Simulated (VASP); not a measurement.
# VSe2: energy above the fitted minimum against volume, fitted and tested on a withheld row

The database entry behind the starting cell differs from later determinations by our own check (c about 0.5 % long), so it need not match the best structure at ambient conditions.

System: VSe2, 1 V and 2 Se in the cell, space group P-3m1. From the study “VSe2: structure and properties in VASP”.

Method: Birch-Murnaghan fit, r2SCAN; plane waves and PAW (VASP 6.6.1). Of 4 collinear starts at r2SCAN, the lowest ends ferromagnetic, by a margin too small to settle the order. Spin-orbit coupling is left out; it would split some degenerate bands. The k-sampling is coarse for a metal, so the Fermi level, moments, pressures and the shape of the cell carry errors. Only a few collinear orders were tried, on the cell as listed. The bonds form layers, and without a dispersion term the spacing between them, and what depends on it, is unreliable. No search among competing phases was made, and a listed structure need not be the one stable at ambient conditions. All values are for a static lattice at zero temperature.

The table, with one value held back:

| volume (Å³/atom) | energy above the fitted minimum (eV/atom) |
| --- | --- |
| 20.004 | 0.02624 |
| 20.429 | ? |
| 20.855 | 0.00340 |
| 21.28 | 0.00005 |
| 21.706 | 0.00141 |
| 22.132 | 0.00676 |
| 22.557 | 0.01574 |

Fit the rows given and predict the energy above the fitted minimum at volume = 20.429 Å³/atom.

**Law.** Energy against volume follows the Birch–Murnaghan form, which is a polynomial in the Eulerian strain: third order, a cubic in t = (V/21.28)^(−2/3) − 1. In symbols, E = c0 + c1 t + c2 t² + c3 t³, with energy above the fitted minimum in eV/atom.

**Fit.** Least squares on 6 rows gives c0 = 8.4313e-5, c1 = 0.0684313, c2 = 12.8458 and c3 = 7.04894.

| volume (Å³/atom) | t | computed | fit | computed − fit |
| --- | --- | --- | --- | --- |
| 20.004 | 0.042085 | 0.02624 | 0.026242 | -0.000002 |
| 20.855 | 0.01354 | 0.00340 | 0.003383 | 0.000017 |
| 21.28 | 0 | 0.00005 | 0.000084 | -0.000034 |
| 21.706 | -0.013127 | 0.00141 | 0.001384 | 0.000026 |
| 22.132 | -0.025832 | 0.00676 | 0.006767 | -0.000007 |
| 22.557 | -0.038107 | 0.01574 | 0.015740 | 0.000000 |

The slope vanishes at t = -0.002669, so the minimum lies at V = 21.28 × (1 + t)^(−3/2) = 21.37 Å³/atom. There B = V d²E/dV² = (4/9)(1 + t)² (d²E/dt²) / V = 84.8 GPa.

**Prediction.** At volume = 20.429 Å³/atom, t = 0.027582, so the law predicts 0.011892 eV/atom. The computed value is 0.01194 eV/atom, 0.000048 above the prediction. The row lies between fitted rows, so this is an interpolation. The miss is 2.5 times the rms residual of the fit, 0.000019.

Measured cost of this study's runs, whether or not they are used above (VASP, r2SCAN, spin-polarised, VSe2, cutoff 400 eV), all on 8 MPI ranks of AMD EPYC 9R45 (Zen 5), shared host:

| run | atoms | k-mesh | runs | wall time |
| --- | --- | --- | --- | --- |
| SCF | 3 | 8×8×4 | 9 | 28 to 40 s each |
| SCF | 6 | 8×8×2 | 1 | 59 s |
| SCF | 6 | 8×8×8 | 1 | 6.1 min |
| SCF | 6 | 8×8×4 | 1 | 3.5 min |
| cell relaxation | 3 | 8×8×4 | 2 | 31 s to 5.5 min each |
| SCF and bands | 3 | 8×8×4 | 1 | 78 s |
| SCF and DOS | 3 | 11×11×5 | 1 | 69 s |
| SCF and optical response | 3 | 11×11×5 | 1 | 1.7 min |

[Hosts, paths, dates, database ids (printed as entryN), source tags and the programs' standing remarks are cut or masked in the printed files.]

[A measured line is paired with the nearest computed mode of its activity, which favours agreement.]

[In band tables of VASP the shares of atoms and orbitals are scaled to a sum of 1 inside the atoms' spheres.]
